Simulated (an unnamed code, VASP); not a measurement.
## Cross-check of CePd3 between VASP and the unnamed code

One calculation is typed for both programs; each brings its own data sets and cutoff. How far apart do they land? The cell is taken from a series of VASP runs on this material, whose earlier steps may have relaxed, scaled or displaced it; both programs get it as it stands.

Program: the unnamed code. Level of theory: plane waves, with VASP 6.6.1 beside it; relaxation of cell and atoms at LDA. Results are calculated unless marked as measured.

In doubt: a part-filled 4f shell, where there is one, can sit in one of many states, so energies may not be the lowest and differences between runs may mislead; derivatives with an open 4f shell can jump between states, which bears on forces and vibrations.

## (1) The structure

Symmetry: Pm-3m, No. 221, cubic system. The conventional cell has a = 4.055 Å, b = 4.055 Å, c = 4.055 Å, α = 90.00°, β = 90.00°, γ = 90.00°. Ce has 12 Pd at 2.87 Å nearest. Nearest to Pd lie 4 Ce at 2.87 Å and 8 Pd at 2.87 Å. Farther neighbours are not listed.

As a file:

```xyz
4
Lattice="4.0548 0.0000 0.0000 0.0000 4.0548 0.0000 0.0000 0.0000 4.0548" Properties=species:S:1:pos:R:3 pbc="T T T"
Ce    0.0000    0.0000    0.0000
Pd    2.0274    2.0274    0.0000
Pd    0.0000    2.0274    2.0274
Pd    2.0274    0.0000    2.0274
```

## (2) VASP: relaxation of cell and atoms, LDA

The relaxed volume is the usual yardstick between codes: its relative difference is about their pressure difference at one cell divided by the bulk modulus.

Lines of VASP's logs that name or quote its potential files are left out.

Contents of INCAR:

```
SYSTEM = CePd3
PREC = Accurate
ENCUT = 450
EDIFF = 1E-06
NELM = 150
ISMEAR = 1
SIGMA = 0.15
LREAL = .FALSE.
ALGO = Normal
GGA = CA
NBANDS = 29
ISPIN = 2
MAGMOM = 1 0 0 0
LMAXMIX = 6
AMIX = 0.2
BMIX = 1E-04
AMIX_MAG = 0.8
BMIX_MAG = 1E-04
LORBIT = 11
LWAVE = .FALSE.
LCHARG = .FALSE.
KPAR = 4
IBRION = 2
NSW = 50
ISIF = 3
EDIFFG = -0.004
```

Contents of POSCAR:

```
CePd3
1.0
    4.0547565234      0.0000000000      0.0000000000
    0.0000000000      4.0547565234      0.0000000000
    0.0000000000      0.0000000000      4.0547565234
Ce Pd
1 3
Direct
    0.0000000000      0.0000000000      0.0000000000
    0.5000000000      0.5000000000      0.0000000000
    0.0000000000      0.5000000000      0.5000000000
    0.5000000000      0.0000000000      0.5000000000
```

Contents of KPOINTS:

```
Automatic mesh
0
Gamma
8 8 8
0 0 0
```

The projector-augmented-wave data sets are Ce and Pd (LDA family, release 64).

On the command line:

```
$ mpirun -np 4 vasp_std
```

Numbers of over 12 decimals in the logs are rounded to 6 here.

The program printed:

```text
[banner, memory and clock lines left out]
running    4 mpi-ranks, on    1 nodes
 distrk:  each k-point on    1 cores,    4 groups
 distr:  one band on    1 cores,    1 groups

 POSCAR found type information on POSCAR CePd
 POSCAR found :  2 types and       4 ions
 LDA part: xc-table for (Slater(with rela. corr.)+CA(PZ))
 , standard interpolation
 POSCAR, INCAR and KPOINTS ok, starting setup
 FFT: planning ... GRIDC
 FFT: planning ... GRID_SOFT
 FFT: planning ... GRID
 WAVECAR not read
 entering main loop
       N       E                     dE             d eps       ncg     rms          rms(c)
DAV:   1     0.296667838637E+03    0.29667E+03   -0.17512E+04  4076   0.151E+03
DAV:   2     0.504193476304E+01   -0.29163E+03   -0.26784E+03  4741   0.318E+02
DAV:   3    -0.301684429856E+02   -0.35210E+02   -0.31883E+02  5120   0.101E+02
DAV:   4    -0.313432379989E+02   -0.11748E+01   -0.11572E+01  6047   0.190E+01
DAV:   5    -0.314056210831E+02   -0.62383E-01   -0.62331E-01  6273   0.365E+00    0.848E+02
DAV:   6    -0.300256808982E+02    0.13799E+01   -0.72976E+00  6341   0.160E+01    0.598E+02
DAV:   7    -0.547201270483E+02   -0.24694E+02   -0.13701E+02  5044   0.377E+01    0.186E+02
DAV:   8    -0.302111073371E+02    0.24509E+02   -0.11372E+02  6012   0.134E+02    0.357E+01
DAV:   9    -0.302871226616E+02   -0.76015E-01   -0.21155E+00  5118   0.844E+00    0.655E+01
DAV:  10    -0.301624954112E+02    0.12463E+00   -0.18946E-01  5631   0.228E+00    0.453E+01
DAV:  11    -0.300434191082E+02    0.11908E+00   -0.44756E-02  6543   0.111E+00    0.131E+01
DAV:  12    -0.299253014792E+02    0.11812E+00   -0.95863E-02  6282   0.177E+00    0.296E+01
DAV:  13    -0.298542736098E+02    0.71028E-01   -0.15666E-02  6711   0.853E-01    0.103E+01
DAV:  14    -0.297466302909E+02    0.10764E+00   -0.25387E-02  6153   0.140E+00    0.169E+01
[...]
DAV:  31    -0.295272353315E+02    0.72996E-03   -0.11317E-03  5619   0.342E-01    0.628E-01
DAV:  32    -0.295272504067E+02   -0.15075E-04   -0.20754E-04  7228   0.981E-02    0.518E-01
DAV:  33    -0.295272606930E+02   -0.10286E-04   -0.10105E-05  5729   0.194E-02    0.385E-01
DAV:  34    -0.295272798280E+02   -0.19135E-04   -0.54252E-06  4686   0.228E-02    0.332E-01
DAV:  35    -0.295272693840E+02    0.10444E-04   -0.22467E-06  3614   0.155E-02    0.134E-01
DAV:  36    -0.295272489897E+02    0.20394E-04   -0.81166E-06  4468   0.306E-02    0.104E-01
DAV:  37    -0.295272363550E+02    0.12635E-04   -0.19426E-05  5617   0.443E-02    0.183E-01
DAV:  38    -0.295272364121E+02   -0.57165E-07   -0.25012E-06  5128   0.114E-02
   1 F= -.29527236E+02 E0= -.29537795E+02  d E =-.295272E+02  mag=    -0.2451
 curvature:   0.00 expect dE= 0.000E+00 dE for cont linesearch  0.000E+00
 trial: gam= 0.00000 g(F)=  0.000E+00 g(S)=  0.123E-03 ort = 0.000E+00 (trialstep = 0.100E+01)
 search vector abs. value=  0.123E-03
 bond charge predicted
       N       E                     dE             d eps       ncg     rms          rms(c)
DAV:   1    -0.295298221879E+02   -0.25858E-02   -0.46465E-02  4148   0.160E+00    0.110E+01
DAV:   2    -0.295278566226E+02    0.19656E-02   -0.52438E-03  4786   0.615E-01    0.265E+00
DAV:   3    -0.295282014383E+02   -0.34482E-03   -0.83266E-03  6043   0.743E-01    0.501E+00
DAV:   4    -0.295271854090E+02    0.10160E-02   -0.21938E-03  5583   0.488E-01    0.344E-01
DAV:   5    -0.295271782590E+02    0.71500E-05   -0.13171E-04  5751   0.567E-02    0.143E-01
DAV:   6    -0.295271666982E+02    0.11561E-04   -0.24007E-05  6122   0.448E-02    0.678E-01
DAV:   7    -0.295271656974E+02    0.10008E-05   -0.54893E-06  6192   0.891E-03    0.555E-01
DAV:   8    -0.295271640121E+02    0.16853E-05   -0.13101E-05  7036   0.173E-02    0.115E-01
DAV:   9    -0.295271634019E+02    0.61018E-06   -0.92352E-06  4797   0.185E-02
   2 F= -.29527163E+02 E0= -.29537720E+02  d E =0.730102E-04  mag=    -0.2438
 trial-energy change:    0.000073  1 .order    0.000045   -0.000123    0.000213
 step:   0.2682(harm=  0.3660)  dis= 0.00000  next Energy=   -29.527252 (dE=-0.160E-04)
 bond charge predicted
       N       E                     dE             d eps       ncg     rms          rms(c)
DAV:   1    -0.295286665586E+02   -0.15025E-02   -0.24905E-02  4138   0.118E+00    0.785E+00
DAV:   2    -0.295276401458E+02    0.10264E-02   -0.28381E-03  4794   0.463E-01    0.165E+00
DAV:   3    -0.295278545160E+02   -0.21437E-03   -0.47862E-03  6022   0.563E-01    0.376E+00
DAV:   4    -0.295272595887E+02    0.59493E-03   -0.12666E-03  5557   0.381E-01    0.322E-01
DAV:   5    -0.295272575970E+02    0.19917E-05   -0.65165E-05  5545   0.410E-02    0.144E-01
DAV:   6    -0.295272491555E+02    0.84415E-05   -0.16647E-05  6086   0.358E-02    0.529E-01
DAV:   7    -0.295272489838E+02    0.17170E-06   -0.10619E-06  3466   0.429E-03
   3 F= -.29527249E+02 E0= -.29537824E+02  d E =-.125717E-04  mag=    -0.2447
 curvature:  -0.18 expect dE=-0.566E-06 dE for cont linesearch -0.566E-06
 trial: gam=-0.13472 g(F)=  0.397E-63 g(S)=  0.317E-05 ort = 0.198E-04 (trialstep = 0.854E+00)
 search vector abs. value=  0.817E-07
 reached required accuracy - stopping structural energy minimisation
```

Hardware: 4 MPI ranks of AMD EPYC 7R43 (Zen 3), shared host.

From OUTCAR (step 2):

```text
ion  position               nearest neighbor table
   1  0.000  0.000  0.000-   2 2.87   3 2.87   4 2.87   3 2.87   4 2.87   2 2.87   3 2.87   3 2.87
                             2 2.87   4 2.87   4 2.87   2 2.87
   2  0.500  0.500  0.000-   1 2.87   3 2.87   4 2.87   3 2.87   4 2.87   1 2.87   4 2.87   4 2.87
                             1 2.87   3 2.87   3 2.87   1 2.87
   3  0.000  0.500  0.500-   1 2.87   2 2.87   4 2.87   1 2.87   2 2.87   1 2.87   4 2.87   1 2.87
                             2 2.87   4 2.87   2 2.87   4 2.87
   4  0.500  0.000  0.500-   1 2.87   2 2.87   3 2.87   1 2.87   2 2.87   2 2.87   3 2.87   2 2.87
                             1 2.87   3 2.87   1 2.87   3 2.87

  LATTYP: Found a simple cubic cell.
 ALAT       =     4.0547565234

 Subroutine GETGRP returns: Found 48 space group operations
 (whereof 48 operations were pure point group operations)

The static configuration has the point symmetry O_h .

 Found     35 irreducible k-points:

   k-points           NKPTS =     35   k-points in BZ     NKDIM =     35   number of bands    NBANDS=     29

   dimension x,y,z NGX =    28 NGY =   28 NGZ =   28
   dimension x,y,z NGXF=    56 NGYF=   56 NGZF=   56

   ENCUT  =  450.0 eV  33.07 Ry    5.75 a.u.   7.01  7.01  7.01*2*pi/ulx,y,z

   NELECT =      42.0000    total number of electrons

 k-points in reciprocal lattice and weights: Automatic mesh
   0.00000000  0.00000000  0.00000000       0.002
   0.12500000  0.00000000  0.00000000       0.012
   0.25000000  0.00000000  0.00000000       0.012
   0.37500000  0.00000000  0.00000000       0.012
   0.50000000  0.00000000  0.00000000       0.006
   0.12500000  0.12500000  0.00000000       0.023
   0.25000000  0.12500000  0.00000000       0.047
   0.37500000  0.12500000  0.00000000       0.047
   0.50000000  0.12500000  0.00000000       0.023
[...]
0.50000000  0.50000000  0.37500000       0.012
   0.50000000  0.50000000  0.50000000       0.002

 average (electrostatic) potential at core
       1 -72.1073       2 -70.5669       3 -70.5669       4 -70.5669

 E-fermi :  10.7622

 spin component 1
 k-point     1 :       0.0000    0.0000    0.0000
  band No.  band energies     occupation
    ...
     16       8.7212      1.00000
     17       9.2191      1.00000
     18       9.7300      1.00000
     19       9.7300      1.00000
     20       9.7300      1.00000
     21      10.8615      0.05404
     22      10.8615      0.05404
     23      10.8615      0.05404
     24      10.8720      0.02951
     25      10.8720      0.02951
    ...

 k-point     2 :       0.1250    0.0000    0.0000
  band No.  band energies     occupation
    ...
     16       8.7041      1.00000
     17       9.1022      1.00000
     18       9.4066      1.00000
     19       9.4066      1.00000
     20       9.7303      1.00000
     21      10.8158      0.21777
     22      10.8832      0.00818
     23      10.8832      0.00818
     24      10.9038     -0.01829
     25      10.9524     -0.03518
    ...

 k-point     3 :       0.2500    0.0000    0.0000
  band No.  band energies     occupation
    ...
     17       8.7010      1.00000
     18       8.7010      1.00000
     19       8.8723      1.00000
     20       9.7311      1.00000
     21      10.4576      1.00724
     22      10.9547     -0.03497
     23      10.9547     -0.03497
     24      11.0141     -0.01945
     25      11.0263     -0.01597
     26      11.0574     -0.00886
    ...

 k-point     4 :       0.3750    0.0000    0.0000
  band No.  band energies     occupation
    ...
     17       8.1236      1.00000
     18       8.2367      1.00000
     19       8.8030      1.00000
     20       9.4875      1.00000
     21       9.7319      1.00000
     22      11.0810     -0.00522
     23      11.0810     -0.00522
     24      11.0862     -0.00461
     25      11.1408     -0.00104
     26      11.1408     -0.00104
    ...

 k-point     5 :       0.5000    0.0000    0.0000
  band No.  band energies     occupation
    ...
     17       7.9465      1.00000
     18       8.4031      1.00000
     19       8.7592      1.00000
     20       8.7930      1.00000
     21       9.7322      1.00000
     22      11.1101     -0.00250
     23      11.1165     -0.00210
     24      11.1165     -0.00210
     25      11.2105     -0.00010
     26      11.2771     -0.00001
    ...

 k-point     6 :       0.1250    0.1250    0.0000
  band No.  band energies     occupation
    ...
     16       8.6509      1.00000
     17       8.9053      1.00000
     18       9.1995      1.00000
     19       9.2394      1.00000
     20       9.5942      1.00000
     21      10.7848      0.37414
     22      10.9187     -0.02908
     23      10.9251     -0.03191
     24      10.9274     -0.03272
     25      10.9805     -0.02959
    ...

  Total       -0.0093601     -0.0093601     -0.0093601      0.0000000     -0.0000000      0.0000000
  in kB       -0.2250820     -0.2250820     -0.2250820      0.0000000     -0.0000000      0.0000000
  external PRESSURE =      -0.2250820 kB  Pullay stress =       0.0000000 kB

  energy-cutoff  :      450.00
  volume of cell :       66.63
      direct lattice vectors                 reciprocal lattice vectors
     4.053991489  0.000000000  0.000000000     0.246670473 -0.000000000  0.000000000
     0.000000000  4.053991489  0.000000000    -0.000000000  0.246670473  0.000000000
    -0.000000000 -0.000000000  4.053991489    -0.000000000 -0.000000000  0.246670473

 POSITION                                       TOTAL-FORCE (eV/Angst)
 -----------------------------------------------------------------------------------
      0.00000      0.00000      0.00000        -0.000000      0.000000      0.000000
      2.02700      2.02700      0.00000        -0.000000      0.000000      0.000000
     -0.00000      2.02700      2.02700         0.000000      0.000000      0.000000
      2.02700     -0.00000      2.02700        -0.000000     -0.000000      0.000000
 -----------------------------------------------------------------------------------
    total drift:                                0.000000      0.000000      0.000000

  FREE ENERGIE OF THE ION-ELECTRON SYSTEM (eV)
  ---------------------------------------------------
  free  energy   TOTEN  =       -29.5272489838 eV

  energy  without entropy=      -29.5589753477  energy(sigma->0) =      -29.53782444

 reached required accuracy - stopping structural energy minimisation

 total charge
# of ion       s       p       d       f       tot
--------------------------------------------------
    1        2.095   5.666   1.083   1.062   9.907
    2        0.535   0.458   8.559   0.000   9.552
    3        0.535   0.458   8.559   0.000   9.552
    4        0.535   0.458   8.559   0.000   9.552
--------------------------------------------------
tot          3.702   7.039  26.759   1.062  38.563

 magnetization (x)
# of ion       s       p       d       f       tot
--------------------------------------------------
    1        0.000   0.000  -0.003  -0.270  -0.272
    2        0.001  -0.000   0.011   0.000   0.012
    3        0.001  -0.000   0.011   0.000   0.012
    4        0.001  -0.000   0.011   0.000   0.012
--------------------------------------------------
tot          0.003  -0.000   0.029  -0.270  -0.238

[... 6 further parts left out ...]
```

The cell holds one magnetic atom, so no antiferromagnetic order fits into it. Without U or exact exchange, f electrons of an open shell come out too delocalised.

[end of part 1 of 2]

[Lines on the potential files, build, host, timing and source positions are cut from VASP's logs without a mark.]

[Logs are printed without paths, hosts, clocks, repeated set-up lines and the standing remarks that a program may print on its own settings, such as how far it seeks lower states.]

[Hosts, paths, dates, database ids (printed as entryN), source tags and the programs' standing remarks are cut or masked in the printed files.]
